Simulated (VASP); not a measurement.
# Ta2O5 (I4mm) in VASP: notebook

Runs on Ta2O5. Level: r2SCAN. Tasks: single point.

Everything below comes from runs of VASP 6.6.1. Logs are shortened: lines on timing, memory, paths and dates and some standing lists are left out, and cuts for length are marked.

### 1 The cell of the first run

The structure is tetragonal, space group I4mm (No. 107). Conventional cell: a = 5.247 Å, b = 5.247 Å, c = 9.551 Å, α = 90.00°, β = 90.00°, γ = 90.00°. Ta (site symmetry 4mm) has 5 O at 1.58 to 2.02 Å within 2.1 Å. Ta (site symmetry 4mm) has 5 O at 1.88 to 1.92 Å within 2.5 Å. O (site symmetry 4mm) has 2 Ta at 1.58 to 1.88 Å within 2.1 Å. O (site symmetry m) has 2 Ta at 1.92 to 2.02 Å within 2.5 Å.

### 2 Single point, r2SCAN (atom 1 (Ta) moved +0.300 Å towards its neighbour atom 2 (Ta) at 3.768 Å)

Input file POSCAR:

```
Ta2O5
1.0
   -2.6235558929      2.6235558929      4.7757106040
    2.6235558929     -2.6235558929      4.7757106040
    2.6235558929      2.6235558929     -4.7757106040
Ta O
2 5
Direct
    0.1658382926      0.1658382926      0.0000000000
    0.8027527690      0.8027527690      0.0000000000
    0.0000000000      0.0000000000      0.0000000000
    0.5000000000      0.0000000000      0.0000000000
    0.0000000000      0.5000000000      0.0000000000
    0.0000000000      0.0000000000      0.5000000000
    0.5000000000      0.5000000000      0.5000000000
```

Input file INCAR.step1:

```
PREC = Accurate
ENCUT = 520
ISMEAR = 0
SIGMA = 0.05
LREAL = F
LASPH = T
NELM = 80
NBANDS = 35
GGA = PE
ALGO = Normal
EDIFF = 1E-4
LWAVE = T
LCHARG = F
```

Input file INCAR.step2:

```
PREC = Accurate
ENCUT = 520
EDIFF = 1E-7
ISMEAR = 0
SIGMA = 0.05
LREAL = F
LASPH = T
NELM = 80
ALGO = Normal
ISIF = 2
LWAVE = F
LCHARG = F
METAGGA = R2SCAN
LMIXTAU = T
NBANDS = 35
ISTART = 1
```

Input file KPOINTS:

```
Automatic mesh
0
Gamma
  8 8 8
```

Potentials or basis: VASP PAW PBE potentials, release 64 (Ta_pv, O).

Run with:

```console
cat potpaw_PBE.64/Ta_pv/POTCAR potpaw_PBE.64/O/POTCAR > POTCAR
cp INCAR.step1 INCAR
mpirun -np 1 vasp_std > vasp.out
cp INCAR.step2 INCAR
mpirun -np 1 vasp_std > vasp.out
```

OUTCAR:

```text
PREC = Accurate
   ENCUT = 520
   EDIFF = 1E-7
   ISMEAR = 0
   LREAL = F
   LASPH = T
   NELM = 80
   ISIF = 2
   METAGGA = R2SCAN
   ISTART = 1

 ion  position               nearest neighbor table
   1  0.166  0.166  0.000-   3 1.58   4 2.02   5 2.02   7 2.02   6 2.02   2 3.47
   2  0.803  0.803  0.000-   3 1.88   4 1.92   5 1.92   6 1.92   7 1.92   1 3.47
   3  0.000  0.000  0.000-   1 1.58   2 1.88
   4  0.500  0.000  0.000-   2 1.92   1 2.02
   5  0.000  0.500  0.000-   2 1.92   1 2.02
   6  0.000  0.000  0.500-   2 1.92   1 2.02
   7  0.500  0.500  0.500-   2 1.92   1 2.02

  LATTYP: Found a body centered tetragonal cell.
 ALAT       =     5.2471117858
 C/A-ratio  =     1.8203197488

  Lattice vectors:

 A1 = (  -2.6235558929,   2.6235558929,   4.7757106040)
 A2 = (   2.6235558929,  -2.6235558929,   4.7757106040)
 A3 = (   2.6235558929,   2.6235558929,  -4.7757106040)

Analysis of symmetry for initial positions (statically):
=====================================================================
 Subroutine PRICEL returns:
 Original cell was already a primitive cell.

 Routine SETGRP: Setting up the symmetry group for a
 body centered tetragonal supercell.

 Subroutine GETGRP returns: Found  8 space group operations
 (whereof  8 operations were pure point group operations)
 out of a pool of 16 trial point group operations.

The static configuration has the point symmetry C_4v.

Analysis of symmetry for dynamics (positions and initial velocities):
=====================================================================
 Subroutine PRICEL returns:
 Original cell was already a primitive cell.

 Routine SETGRP: Setting up the symmetry group for a
 body centered tetragonal supercell.

 Subroutine GETGRP returns: Found  8 space group operations
 (whereof  8 operations were pure point group operations)
 out of a pool of 16 trial point group operations.

The dynamic configuration has the point symmetry C_4v.

 Subroutine INISYM returns: Found  8 space group operations
 (whereof  8 operations are pure point group operations),
 and found     1 'primitive' translations

----------------------------------------------------------------------------------------

                                     Primitive cell

  volume of cell :     131.4857

[... 94 lines left out ...]
   LSORBIT =      F    spin-orbit coupling
   LASPH  =      T    aspherical Exc in radial PAW
   ENCUT  =  520.0 eV  38.22 Ry    6.18 a.u.  11.24 11.24 11.24*2*pi/ulx,y,z
   NELM   =     80;   NELMIN=  2; NELMDL=  0     # of ELM steps
   EDIFF  = 0.1E-06   stopping-criterion for ELM
   LREAL  =      F    real-space projection
   EDIFFG = 0.1E-05   stopping-criterion for IOM
   NSW    =      0    number of steps for IOM
   IBRION =     -1    ionic relax: 0-MD 1-quasi-New 2-CG
   NFREE  =      0    steps in history (QN), initial steepest desc. (CG)
   ISIF   =      2    stress and relaxation
   ISYM   =      2    0-nonsym 1-usesym 2-fastsym
   POTIM  = 0.5000    time-step for ionic-motion
   TEBEG  =    0.0;   TEEND  =   0.0 temperature during run
   PSTRESS=    0.0 pullay stress
   NELECT =      52.0000    total number of electrons
   NUPDOWN=      -1.0000    fix difference up-down
   EMIN   =  10.00;   EMAX   =-10.00  energy-range for DOS
   EFERMI =   0.00;   METHOD = LEGACY
   ISMEAR =     0;   SIGMA  =   0.05  broadening in eV -4-tet -1-fermi 0-gaus
   EFERMI_NEDOS =   21; number of points for ismear=-14 and -15
   IALGO  =     38    algorithm
   IMIX   =      4    mixing-type and parameters
     AMIX     =   0.40;   BMIX     =  1.00
     AMIX_MAG =   1.60;   BMIX_MAG =  1.00
  volume/ion in A,a.u.               =      18.78       126.76
  Fermi-wavevector in a.u.,A,eV,Ry     =   1.201664  2.270816 19.646765  1.443996
  Thomas-Fermi vector in A             =   2.337467
   LORBIT       =      0    0 simple, 1 ext, 2 COOP (PROOUT), +10 PAW based schemes
   METAGGA = R2SCAN    functional components
   LHFCALC =     F    Hartree Fock is set to
   AEXX    =    0.0000 exact exchange contribution
   IVDW    =     0    specifies the selected vdW correction
   LEPSILON=     F    determine dielectric tensor
   LRPA    =     F    only Hartree local field effects (RPA)
 non-spin polarized calculation
 Gauss-broadening in eV      SIGMA  =   0.05
  energy-cutoff  :      520.00
  volume of cell :      131.49
 maximum number of plane-waves:      3568
 NGX is ok and might be reduce to    48
   NGX = 23   NGY = 23   NGZ = 23

 number of electron      52.0000003 magnetization

 Free energy of the ion-electron system (eV)
  ---------------------------------------------------
  ext. energy  EPLUGINS =         0.00000000
  ---------------------------------------------------
  free energy    TOTEN  =      -144.54479881 eV

  energy without entropy =     -144.54479881  energy(sigma->0) =     -144.54479881

 E-fermi :   0.3594     XC(G=0):  -8.6238

 val. band max:        0.0772413178   @ k =   0.0000   0.0000   0.0000
 cond. band min:       1.5742011070   @ k =   0.0000   0.0000   0.0000
 fundamental gap:      1.4969597892
 Fermi energy:         0.3594403715

 k-point     1 :       0.0000    0.0000    0.0000
  band No.  band energies     occupation
      1     -37.9574      2.00000
      2     -36.7217      2.00000
      3     -36.4388      2.00000
      4     -36.4388      2.00000
      5     -36.3273      2.00000
      6     -36.3273      2.00000
[... 901 lines left out ...]
     34       6.1981      0.00000
     35       6.3469      0.00000

 [... further k-points ...]
[... 5 lines left out ...]
  --------------------------------------------------------------------------------------
  -------------------------------------------------------------------------------------
  Total       -5.2173354     -5.2173354     29.1358090      0.0000000     -0.0000000      0.0000000
  in kB      -63.5741702    -63.5741702    355.0250752      0.0000000     -0.0000000      0.0000000
  external PRESSURE =      75.9589116 kB  Pullay stress =       0.0000000 kB

 VOLUME and BASIS-vectors are now :
 -----------------------------------------------------------------------------
  energy-cutoff  :      520.00
  volume of cell :      131.49
      direct lattice vectors                 reciprocal lattice vectors
    -2.623555893  2.623555893  4.775710604     0.000000000  0.190581036  0.104696461
     2.623555893 -2.623555893  4.775710604     0.190581036  0.000000000  0.104696461
     2.623555893  2.623555893 -4.775710604     0.190581036  0.190581036  0.000000000

 POSITION                                       TOTAL-FORCE (eV/Angst)
 -----------------------------------------------------------------------------------
      0.00000      0.00000      1.58399        -0.000000      0.000000     23.521513
      0.00000      0.00000      7.66743        -0.000000      0.000000     -4.492651
      0.00000      0.00000      0.00000         0.000000      0.000000    -15.030975
     -1.31178      1.31178      2.38786         0.438197     -0.438197     -0.999472
      1.31178     -1.31178      2.38786        -0.438197      0.438197     -0.999472
      1.31178      1.31178     -2.38786         0.438197      0.438197     -0.999472
      1.31178      1.31178      2.38786        -0.438197     -0.438197     -0.999472
 -----------------------------------------------------------------------------------
    total drift:                               -0.000001     -0.000001     -0.000186

  FREE ENERGIE OF THE ION-ELECTRON SYSTEM (eV)
  ---------------------------------------------------
  free  energy   TOTEN  =      -144.5447988094 eV

  energy  without entropy=     -144.5447988094  energy(sigma->0) =     -144.54479881
```

It took 54 min on 1 thread of Oxide Virtual Turin-like, shared host; peak memory 0.46 GiB.

What came out:

```yaml
Free_energy: -144.5448 eV
Pressure: 7.6 GPa
Largest_force: 23.522 eV/Å
Band_gap_on_the_k_mesh: 1.50 eV
```

Forces in eV/Å, atoms in the order of the input:
```
Ta    0.000   0.000  23.522
Ta    0.000   0.000  -4.493
O     0.000   0.000 -15.031
O     0.438  -0.438  -0.999
O    -0.438   0.438  -0.999
O     0.438   0.438  -0.999
O    -0.438  -0.438  -0.999
```

Levels at points of the mesh, in eV from the valence-band top:
```csv
k point,band 24,band 25,band 26,band 27,band 28,band 29
"(0.00, 0.00, 0.00)",-1.18,-1.18,0.00,1.50,2.40,2.40
"(0.50, 0.00, 0.00)",-2.14,-0.84,-0.78,3.08,3.25,3.70
"(0.50, 0.50, 0.00)",-2.45,-2.24,-2.21,2.41,3.69,4.02
"(0.50, 0.50, 0.50)",-1.26,-1.26,0.00,1.74,4.40,4.40
```

Caveat: the cell differs from its parent crystal (atom 1 (Ta) moved +0.300 Å towards its neighbour atom 2 (Ta) at 3.768 Å); the stress differs along the axes, from -6 to 36 GPa; the PAW data sets were made with another functional, which shifts forces and pressure a little; spin-orbit coupling is left out, which moves the levels of the heavy elements.

### 3 Single point, r2SCAN (atom 1 (Ta) moved -0.300 Å towards its neighbour atom 2 (Ta) at 3.768 Å)

POSCAR: that of step 2 with these lines changed.

```diff
@@ -8,3 +8,3 @@
 Direct
-    0.1658382926      0.1658382926      0.0000000000
+    0.2286561694      0.2286561694      0.0000000000
     0.8027527690      0.8027527690      0.0000000000
```

Input file INCAR.step1:

```
  PREC = Accurate
  ENCUT = 520
  ISMEAR = 0
  SIGMA = 0.05
  LREAL = F
  LASPH = T
  NELM = 60
  NBANDS = 35
  GGA = PE
  ALGO = Normal
  EDIFF = 1E-4
  LWAVE = T
  LCHARG = F
```

Input file INCAR.step2:

```
  PREC = Accurate
  ENCUT = 520
  EDIFF = 1E-6
  ISMEAR = 0
  SIGMA = 0.05
  LREAL = F
  LASPH = T
  NELM = 60
  ALGO = Normal
  ISIF = 2
  LWAVE = F
  LCHARG = T
  METAGGA = R2SCAN
  LMIXTAU = T
  LELF = T
  LVHAR = T
  NBANDS = 35
  ISTART = 1
```

Input file KPOINTS:

```
regular mesh
0
Gamma
  8 8 8
```

Potentials or basis: VASP PAW PBE potentials, release 64 (Ta_pv, O).

Run with:

```console
cat potpaw_PBE.64/Ta_pv/POTCAR potpaw_PBE.64/O/POTCAR > POTCAR
cp INCAR.step1 INCAR
mpirun -np 1 vasp_std > vasp.out
cp INCAR.step2 INCAR
mpirun -np 1 vasp_std > vasp.out
```

OUTCAR:

```text
PREC = Accurate
   ENCUT = 520
   EDIFF = 1E-6
   ISMEAR = 0
   LREAL = F
   LASPH = T
   NELM = 60
   ISIF = 2
   METAGGA = R2SCAN
   ISTART = 1

 ion  position               nearest neighbor table
   1  0.229  0.229  0.000-   4 1.87   5 1.87   7 1.87   6 1.87   3 2.18
   2  0.803  0.803  0.000-   3 1.88   4 1.92   5 1.92   6 1.92   7 1.92
   3  0.000  0.000  0.000-   2 1.88   1 2.18
   4  0.500  0.000  0.000-   1 1.87   2 1.92
   5  0.000  0.500  0.000-   1 1.87   2 1.92
   6  0.000  0.000  0.500-   1 1.87   2 1.92
   7  0.500  0.500  0.500-   1 1.87   2 1.92

[... 1122 lines left out ...]
  Total        9.1008298      9.1008298     -8.9686445      0.0000000      0.0000000      0.0000000
  in kB      110.8952492    110.8952492   -109.2845468      0.0000000      0.0000000      0.0000000
  external PRESSURE =      37.5019839 kB  Pullay stress =       0.0000000 kB

 VOLUME and BASIS-vectors are now :
 -----------------------------------------------------------------------------
  energy-cutoff  :      520.00
  volume of cell :      131.49
      direct lattice vectors                 reciprocal lattice vectors
    -2.623555893  2.623555893  4.775710604     0.000000000  0.190581036  0.104696461
     2.623555893 -2.623555893  4.775710604     0.190581036  0.000000000  0.104696461
     2.623555893  2.623555893 -4.775710604     0.190581036  0.190581036  0.000000000

 POSITION                                       TOTAL-FORCE (eV/Angst)
 -----------------------------------------------------------------------------------
      0.00000      0.00000      2.18399        -0.000000     -0.000000     -5.952366
      0.00000      0.00000      7.66743         0.000000     -0.000000      3.149252
      0.00000      0.00000      0.00000         0.000000     -0.000000      1.065369
     -1.31178      1.31178      2.38786        -0.773208      0.773208      0.434436
      1.31178     -1.31178      2.38786         0.773208     -0.773208      0.434436
      1.31178      1.31178     -2.38786        -0.773208     -0.773208      0.434436
      1.31178      1.31178      2.38786         0.773208      0.773208      0.434436
 -----------------------------------------------------------------------------------
    total drift:                               -0.000003     -0.000003      0.001257

  FREE ENERGIE OF THE ION-ELECTRON SYSTEM (eV)
  ---------------------------------------------------
  free  energy   TOTEN  =      -146.2246303403 eV

  energy  without entropy=     -146.2246303403  energy(sigma->0) =     -146.22463034
```

OUTCAR.step1:

```text
PREC = Accurate
   ENCUT = 520
   ISMEAR = 0
   LREAL = F
[... 1154 lines left out ...]
     -1.31178      1.31178      2.38786        -0.801088      0.801088      0.369744
      1.31178     -1.31178      2.38786         0.801088     -0.801088      0.369744
      1.31178      1.31178     -2.38786        -0.801088     -0.801088      0.369744
      1.31178      1.31178      2.38786         0.801088      0.801088      0.369744
 -----------------------------------------------------------------------------------
    total drift:                               -0.000001     -0.000001      0.001058

  FREE ENERGIE OF THE ION-ELECTRON SYSTEM (eV)
  ---------------------------------------------------
  free  energy   TOTEN  =       -66.3636731028 eV

  energy  without entropy=      -66.3636731028  energy(sigma->0) =      -66.36367310
```

OSZICAR.step1:

```text
N       E                     dE             d eps       ncg     rms          rms(c)
DAV:   1     0.447155643479E+03    0.44716E+03   -0.28023E+04  4218   0.140E+03
DAV:   2    -0.506934058652E+02   -0.49785E+03   -0.48328E+03  5268   0.384E+02
DAV:   3    -0.820059352519E+02   -0.31313E+02   -0.31156E+02  4650   0.995E+01
DAV:   4    -0.824637262249E+02   -0.45779E+00   -0.45658E+00  5281   0.131E+01
DAV:   5    -0.824709012749E+02   -0.71751E-02   -0.71729E-02  4865   0.161E+00    0.531E+01
DAV:   6    -0.669451585562E+02    0.15526E+02   -0.71497E+01  4717   0.529E+01    0.192E+01
DAV:   7    -0.665365574754E+02    0.40860E+00   -0.44330E+00  4605   0.129E+01    0.139E+01
DAV:   8    -0.663756834504E+02    0.16087E+00   -0.60960E-01  5377   0.660E+00    0.139E+00
DAV:   9    -0.663592557210E+02    0.16428E-01   -0.71910E-02  4882   0.205E+00    0.652E-01
DAV:  10    -0.663616841967E+02   -0.24285E-02   -0.14739E-02  4509   0.759E-01    0.331E-01
DAV:  11    -0.663636296108E+02   -0.19454E-02   -0.33910E-03  4236   0.350E-01    0.109E-01
DAV:  12    -0.663636731028E+02   -0.43492E-04   -0.36074E-04  4873   0.152E-01
   1 F= -.66363673E+02 E0= -.66363673E+02  d E =-.146814E-15
```

Run time: 22 min. Hardware: 1 thread of Oxide Virtual Turin-like, shared host; peak memory 0.46 GiB.

Results:

| Property | Result |
| --- | --- |
| Free energy | -146.2246 eV |
| Pressure | 3.8 GPa |
| Largest force | 5.952 eV/Å |
| Band gap on the k mesh | 2.33 eV |

Forces on the atoms (eV/Å):
```
Ta   0.000  0.000 -5.952
Ta   0.000  0.000  3.149
O    0.000  0.000  1.065
O   -0.773  0.773  0.434
O    0.773 -0.773  0.434
O   -0.773 -0.773  0.434
O    0.773  0.773  0.434
```

Stress tensor (GPa, compression positive):
```
 11.09   0.00   0.00
  0.00  11.09   0.00
  0.00   0.00 -10.93
```

Caveat: the cell differs from its parent crystal (atom 1 (Ta) moved -0.300 Å towards its neighbour atom 2 (Ta) at 3.768 Å); the stress differs along the axes, from -11 to 11 GPa; the PAW data sets were made with another functional, which shifts forces and pressure a little; spin-orbit coupling is left out, which moves the levels of the heavy elements.
